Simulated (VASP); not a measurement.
# Si15C15O (a cell with a defect) in VASP: further runs

Aim: see how the results for Si15C15O (a cell with a defect) move with the level of theory and the settings. Levels: LDA, PBE. Tasks: single point.

All numbers are computed with VASP 6.6.1; they aren't measurements. Logs are shortened: lines on timing, memory, paths and dates and some standing lists are left out, and cuts for length are marked.

## (1) The cell of the first run

The cell holds a defect, 31 atoms: a = 7.586 Å, b = 7.586 Å, c = 7.586 Å, α = 109.47°, β = 109.47°, γ = 109.47°.

## (2) Single point, LDA

The input, INCAR:

```
SYSTEM = Si15C15O
PREC = Accurate ; ENCUT = 520
EDIFF = 1E-6 ; ISMEAR = -1
SIGMA = 0.01 ; LREAL = Auto
LASPH = .TRUE. ; NELM = 120
ALGO = Normal ; ISIF = 2
LWAVE = .FALSE. ; LCHARG = .TRUE.
GGA = CA ; LELF = .TRUE.
LVHAR = .TRUE. ; NELECT = 124.0
NBANDS = 84 ; GGA_COMPAT = .FALSE.
```

The input, KPOINTS:

```
Automatic mesh
0
Gamma
  1 1 1
  0.25 0.25 0.25
```

The input, POSCAR:

```
Si15C15O
1.0
   -4.3797049987      4.3797049987     -4.3797049987
    4.3797049987      4.3797049987      4.3797049987
    4.3797049987     -4.3797049987     -4.3797049987
Si O C
15 1 15
Direct
   -0.0035919517     -0.0046555018      0.7439241144
   -0.0033296084      0.2486363883      0.4976179994
   -0.0033345776      0.4962879639      0.2499723177
   -0.0035953985      0.7425672595     -0.0033200205
    0.2496983616     -0.0043908479      0.4976331474
    0.2497070668      0.4962901119     -0.0030758178
    0.2502947878      0.7475554691      0.7488894467
    0.4973378401     -0.0043809545      0.2499640171
    0.4973262180      0.2486301081     -0.0030665739
    0.5043271727      0.5032597820      0.7524384970
    0.5043244945      0.7511163481      0.5045813802
    0.7436333661     -0.0046578181     -0.0033211589
    0.7486317293      0.2492279080      0.7488953929
    0.7521628655      0.5032646309      0.5045904845
    0.7486229975      0.7475585518      0.2505632943
   -0.0370855566     -0.0381499645     -0.0368279381
   -0.0012955074      0.2460322065      0.7541608715
    0.0017556989      0.4993824796      0.5007151310
   -0.0012992143      0.7528246115      0.2473690628
    0.2470855496     -0.0023861664      0.7541594933
    0.2518353139      0.2507731057      0.5333088710
    0.2518240988      0.5319756238      0.2520814489
    0.2470943675      0.7528282916     -0.0010344851
    0.5004543147      0.0007061850      0.5007235631
    0.5330464588      0.2507893508      0.2521065042
    0.5004561500      0.4993905017      0.0020208143
    0.5012125101      0.7495134495      0.7508413187
    0.7539024766     -0.0023730084      0.2473574879
    0.7539053074      0.2460302844     -0.0010261092
    0.7505826260      0.5001464059      0.7508512507
    0.7505821608      0.7495250252      0.5014798299
```

Potentials or basis: VASP PAW LDA potentials, release 64 (Si, O, C).

Command:

```
> cat potpaw_LDA.64/Si/POTCAR potpaw_LDA.64/O/POTCAR potpaw_LDA.64/C/POTCAR > POTCAR
> mpirun -np 1 vasp_std > vasp.out
```

OUTCAR:

```text
SYSTEM = Si15C15O
   PREC = Accurate
   ENCUT = 520
   EDIFF = 1E-6
   ISMEAR = -1
   LREAL = Auto
   LASPH = .TRUE.
   NELM = 120
   ISIF = 2
   GGA = CA
   NELECT = 124.0

 ion  position               nearest neighbor table
   1  0.996  0.995  0.744-  16 1.85  31 1.86  20 1.87  17 1.87  14 3.05  11 3.05  15 3.06   5 3.09
                             2 3.09   9 3.10   6 3.10  13 3.11   7 3.11  12 3.13   4 3.13
   2  0.997  0.249  0.498-  21 1.86  18 1.88  28 1.88  17 1.95   3 3.07   7 3.09  14 3.09  13 3.09
                             6 3.09   8 3.09   1 3.09  12 3.10  15 3.10   5 3.13  10 3.14
   3  0.997  0.496  0.250-  22 1.86  18 1.88  29 1.88  19 1.95   2 3.07   7 3.09  14 3.09  15 3.09
                             5 3.09   9 3.09   4 3.09  12 3.10  13 3.10   6 3.13  11 3.14
   4  0.996  0.743  0.997-  16 1.85  30 1.86  19 1.87  23 1.87  10 3.05  14 3.05  13 3.06   3 3.09
                             6 3.09   8 3.10   5 3.10  15 3.11   7 3.11   1 3.13  12 3.13
   5  0.250  0.996  0.498-  21 1.86  24 1.88  19 1.88  20 1.95   8 3.07  13 3.09  11 3.09   7 3.09
                             9 3.09   3 3.09   1 3.09   4 3.10  15 3.10   2 3.13  10 3.14
   6  0.250  0.496  0.997-  22 1.86  26 1.88  17 1.88  23 1.95   9 3.07  15 3.09  10 3.09   7 3.09
                             2 3.09   8 3.09   4 3.09   1 3.10  13 3.10   3 3.13  11 3.14
   7  0.250  0.748  0.749-  18 1.88  20 1.89  23 1.89  27 1.89  12 3.06  14 3.09  10 3.09  11 3.09
                             3 3.09   2 3.09   6 3.09   5 3.09   8 3.10   9 3.10   1 3.11   4 3.11
   8  0.497  0.996  0.250-  25 1.86  24 1.88  23 1.88  28 1.95   5 3.07  13 3.09  11 3.09  15 3.09
                             6 3.09   2 3.09  12 3.09   4 3.10   7 3.10   9 3.13  14 3.14
   9  0.497  0.249  0.997-  25 1.86  26 1.88  20 1.88  29 1.95   6 3.07  15 3.09  10 3.09   5 3.09
[... 15 lines left out ...]
  18  0.002  0.499  0.501-   3 1.88   2 1.88   7 1.88  14 1.91
  19  0.999  0.753  0.247-   4 1.87   5 1.88  15 1.89   3 1.95
  20  0.247  0.998  0.754-   1 1.87   9 1.88   7 1.89   5 1.95
  21  0.252  0.251  0.533-  10 1.85   2 1.86   5 1.86
  22  0.252  0.532  0.252-  11 1.85   6 1.86   3 1.86
  23  0.247  0.753  0.999-   4 1.87   8 1.88   7 1.89   6 1.95
  24  0.500  0.001  0.501-   8 1.88   5 1.88  13 1.88  11 1.91
  25  0.533  0.251  0.252-  14 1.85   9 1.86   8 1.86
  26  0.500  0.499  0.002-   6 1.88   9 1.88  15 1.88  10 1.91
  27  0.501  0.750  0.751-  12 1.86  10 1.88  11 1.88   7 1.89
  28  0.754  0.998  0.247-  12 1.87   2 1.88  15 1.89   8 1.95
  29  0.754  0.246  0.999-  12 1.87   3 1.88  13 1.89   9 1.95
  30  0.751  0.500  0.751-   4 1.86  10 1.88  14 1.88  13 1.89
  31  0.751  0.750  0.501-   1 1.86  11 1.88  14 1.88  15 1.89

  LATTYP: Found a body centered cubic cell.
 ALAT       =     8.7594099974

  Lattice vectors:

 A1 = (  -4.3797049987,   4.3797049987,  -4.3797049987)
 A2 = (   4.3797049987,   4.3797049987,   4.3797049987)
 A3 = (   4.3797049987,  -4.3797049987,  -4.3797049987)

Analysis of symmetry for initial positions (statically):
=====================================================================
 Subroutine PRICEL returns:
 Original cell was already a primitive cell.

 Routine SETGRP: Setting up the symmetry group for a
 body centered cubic supercell.

 Subroutine GETGRP returns: Found  1 space group operations
 (whereof  1 operations were pure point group operations)
 out of a pool of 48 trial point group operations.

The static configuration has the point symmetry C_1 .

Analysis of symmetry for dynamics (positions and initial velocities):
=====================================================================
 Subroutine PRICEL returns:
 Original cell was already a primitive cell.

 Routine SETGRP: Setting up the symmetry group for a
 body centered cubic supercell.

 Subroutine GETGRP returns: Found  1 space group operations
 (whereof  1 operations were pure point group operations)
 out of a pool of 48 trial point group operations.

The dynamic configuration has the point symmetry C_1 .

 Subroutine INISYM returns: Found  1 space group operations
 (whereof  1 operations are pure point group operations),
 and found     1 'primitive' translations

----------------------------------------------------------------------------------------

                                     Primitive cell

  volume of cell :     336.0428

  direct lattice vectors                    reciprocal lattice vectors
    -4.379704999  4.379704999 -4.379704999     0.000000000  0.114162940 -0.114162940
     4.379704999  4.379704999  4.379704999     0.114162940  0.114162940  0.000000000
     4.379704999 -4.379704999 -4.379704999     0.114162940  0.000000000 -0.114162940

  length of vectors
     7.585871580  7.585871580  7.585871580     0.161450778  0.161450778  0.161450778
[... 69 lines left out ...]

 KPOINTS: Automatic mesh

Automatic generation of k-mesh.
 Grid dimensions read from file:
 generate k-points for:    1    1    1

 Generating k-lattice:

  Cartesian coordinates                     Fractional coordinates (reciprocal lattice)
     0.000000000  0.114162940 -0.114162940     1.000000000  0.000000000  0.000000000
     0.114162940  0.114162940  0.000000000     0.000000000  1.000000000  0.000000000
     0.114162940  0.000000000 -0.114162940     0.000000000  0.000000000  1.000000000

  Length of vectors
     0.161450778  0.161450778  0.161450778

  Shift w.r.t. Gamma in fractional coordinates (k-lattice)
     0.250000000  0.250000000  0.250000000

 Subroutine IBZKPT returns following result:
 ===========================================

 Found      1 irreducible k-points:

 Following reciprocal coordinates:
            Coordinates               Weight
  0.250000  0.250000  0.250000      2.000000
   k-points           NKPTS =      1   k-points in BZ     NKDIM =      1   number of bands    NBANDS=     84
   number of dos      NEDOS =    301   number of ions     NIONS =     31
   total plane-waves  NPLWV = 175616
   dimension x,y,z NGX =    56 NGY =   56 NGZ =   56
   dimension x,y,z NGXF=   112 NGYF=  112 NGZF=  112
   ions per type =              15   1  15
   NGX,Y,Z   is equivalent  to a cutoff of  12.27, 12.27, 12.27 a.u.
   NGXF,Y,Z  is equivalent  to a cutoff of  24.55, 24.55, 24.55 a.u.
 SYSTEM =  Si15C15O
   PREC   = accura    normal or accurate (medium, high low for compatibility)
   ISTART =      0    job   : 0-new  1-cont  2-samecut
   ICHARG =      2    charge: 1-file 2-atom 10-const
   ISPIN  =      1    spin polarized calculation?
   LNONCOLLINEAR =      F non collinear calculations
   LSORBIT =      F    spin-orbit coupling
   LASPH  =      T    aspherical Exc in radial PAW
   ENCUT  =  520.0 eV  38.22 Ry    6.18 a.u.  14.10 14.10 14.10*2*pi/ulx,y,z
   NELM   =    120;   NELMIN=  2; NELMDL= -5     # of ELM steps
   EDIFF  = 0.1E-05   stopping-criterion for ELM
   LREAL  =      T    real-space projection
   EDIFFG = 0.1E-04   stopping-criterion for IOM
   NSW    =      0    number of steps for IOM
   IBRION =     -1    ionic relax: 0-MD 1-quasi-New 2-CG
   NFREE  =      0    steps in history (QN), initial steepest desc. (CG)
   ISIF   =      2    stress and relaxation
   ISYM   =      2    0-nonsym 1-usesym 2-fastsym
   POTIM  = 0.5000    time-step for ionic-motion
   TEBEG  =    0.0;   TEEND  =   0.0 temperature during run
   PSTRESS=    0.0 pullay stress
   NELECT =     124.0000    total number of electrons
   NUPDOWN=      -1.0000    fix difference up-down
   EMIN   =  10.00;   EMAX   =-10.00  energy-range for DOS
   EFERMI =   0.00;   METHOD = LEGACY
   ISMEAR =    -1;   SIGMA  =   0.01  broadening in eV -4-tet -1-fermi 0-gaus
   EFERMI_NEDOS =   21; number of points for ismear=-14 and -15
   IALGO  =     38    algorithm
   IMIX   =      4    mixing-type and parameters
     AMIX     =   0.40;   BMIX     =  1.00
     AMIX_MAG =   1.60;   BMIX_MAG =  1.00
  volume/ion in A,a.u.               =      10.84        73.15
  Fermi-wavevector in a.u.,A,eV,Ry     =   1.174223  2.218959 18.759704  1.378799
  Thomas-Fermi vector in A             =   2.310623
   LORBIT       =      0    0 simple, 1 ext, 2 COOP (PROOUT), +10 PAW based schemes
   GGA     = CA    functional components
   LHFCALC =     F    Hartree Fock is set to
   AEXX    =    0.0000 exact exchange contribution
   IVDW    =     0    specifies the selected vdW correction
   LEPSILON=     F    determine dielectric tensor
   LRPA    =     F    only Hartree local field effects (RPA)
 non-spin polarized calculation
  energy-cutoff  :      520.00
  volume of cell :      336.04
 maximum number of plane-waves:      9024
 NGX is ok and might be reduce to    56
   NGX = 29   NGY = 29   NGZ = 29

 number of electron     123.9999996 magnetization

 Free energy of the ion-electron system (eV)
  ---------------------------------------------------
  ext. energy  EPLUGINS =         0.00000000
  ---------------------------------------------------
  free energy    TOTEN  =      -267.38918633 eV

  energy without entropy =     -267.38918633  energy(sigma->0) =     -267.38918633

 E-fermi :   7.0732     XC(G=0): -11.1958

 val. band max:        6.8117521021   @ k =   0.2500   0.2500   0.2500
 cond. band min:       7.8670500398   @ k =   0.2500   0.2500   0.2500
 fundamental gap:      1.0552979377
 Fermi energy:         7.0732405606

 k-point     1 :       0.2500    0.2500    0.2500
  band No.  band energies     occupation
      1     -12.8273      2.00000
      2      -6.7656      2.00000
      3      -6.7655      2.00000
      4      -6.5770      2.00000
      5      -5.9210      2.00000
      6      -4.1995      2.00000
[... 66 lines left out ...]
     73      11.3784      0.00000
     74      11.8151      0.00000
 [bands above 74 left out]

------------------------ aborting loop because EDIFF is reached ----------------------------------------

  FORCE on cell =-STRESS in cart. coord.  units (eV):
  Direction    XX          YY          ZZ          XY          YZ          ZX
  --------------------------------------------------------------------------------------
  -------------------------------------------------------------------------------------
  Total      -35.5925352    -35.5900910    -35.5935862      4.8071904     -4.8193995     -4.8257896
  in kB     -169.6973020   -169.6856485   -169.7023127     22.9196158    -22.9778265    -23.0082928
  external PRESSURE =    -169.6950877 kB  Pullay stress =       0.0000000 kB

 VOLUME and BASIS-vectors are now :
 -----------------------------------------------------------------------------
  energy-cutoff  :      520.00
  volume of cell :      336.04
      direct lattice vectors                 reciprocal lattice vectors
    -4.379704999  4.379704999 -4.379704999     0.000000000  0.114162940 -0.114162940
     4.379704999  4.379704999  4.379704999     0.114162940  0.114162940  0.000000000
     4.379704999 -4.379704999 -4.379704999     0.114162940  0.000000000 -0.114162940

 POSITION                                       TOTAL-FORCE (eV/Angst)
 -----------------------------------------------------------------------------------
      3.25351      5.46512     -3.26283         0.034816     -0.056244     -0.031387
     -1.09675      3.27466     -5.45559        -0.021287      0.017996     -0.017162
     -1.09670      5.44389     -3.28631        -0.022885      0.016297     -0.015256
      3.25343      3.25102     -5.47690         0.032736      0.035412      0.058609
      5.44636      3.27459      1.08738         0.014345      0.014904      0.019540
      5.44619     -1.09899     -3.28627         0.017064     -0.021860     -0.015624
[... 23 lines left out ...]
      2.19167      2.18932     -4.38534         0.025338      0.021388     -0.013729
      2.19170      4.37369     -2.20096         0.023368      0.001148     -0.032419
 -----------------------------------------------------------------------------------
    total drift:                                0.031402      0.015338     -0.038978

  FREE ENERGIE OF THE ION-ELECTRON SYSTEM (eV)
  ---------------------------------------------------
  free  energy   TOTEN  =      -267.3891863251 eV

  energy  without entropy=     -267.3891863251  energy(sigma->0) =     -267.38918633
```

Run time: 56 s. Hardware: 1 thread of Intel Xeon (Emerald Rapids), shared host; peak memory 0.32 GiB.

What came out:

| Property | Result |
| --- | --- |
| Free energy | -267.3892 eV |
| Largest force | 0.277 eV/Å |

Forces on the atoms (eV/Å):
```
Si   0.035 -0.056 -0.031
Si  -0.021  0.018 -0.017
Si  -0.023  0.016 -0.015
Si   0.033  0.035  0.059
Si   0.014  0.015  0.020
Si   0.017 -0.022 -0.016
Si   0.014 -0.004  0.006
Si   0.013  0.017  0.017
Si   0.016 -0.018 -0.020
Si  -0.015 -0.014  0.016
Si  -0.014 -0.016  0.015
Si  -0.058  0.037 -0.032
Si  -0.005 -0.004 -0.008
Si  -0.014 -0.014  0.014
Si  -0.003  0.017  0.006
O   -0.160 -0.162  0.158
C    0.006  0.000  0.008
C    0.007 -0.006  0.004
C    0.008 -0.010 -0.005
C   -0.006  0.002 -0.002
C    0.108 -0.095 -0.100
C    0.108  0.105  0.096
C   -0.012  0.010 -0.003
C    0.000 -0.003 -0.009
C   -0.097  0.104 -0.098
C   -0.008  0.007  0.008
C    0.003  0.021 -0.036
C    0.005 -0.010  0.000
C    0.002  0.005  0.012
C    0.025  0.021 -0.014
C    0.023  0.001 -0.032
```

Levels at points of the mesh, in eV from the Fermi level:
```
           k point  band 58  band 59  band 60  band 61  band 62  band 63  band 64  band 65  band 66  band 67
(0.25, 0.25, 0.25)    -0.66    -0.53    -0.53    -0.44    -0.26     0.79     0.79     2.96     3.78     3.78
```

Caveat: the k points lie up to 1.01 Å⁻¹ apart, too coarse for converged energies, forces and pressures; the cell carries a net charge on a neutralising background, which shifts energy and pressure; the cell is charged against a uniform background, so pressure and absolute levels hang on convention.

[end of part 1 of 2]
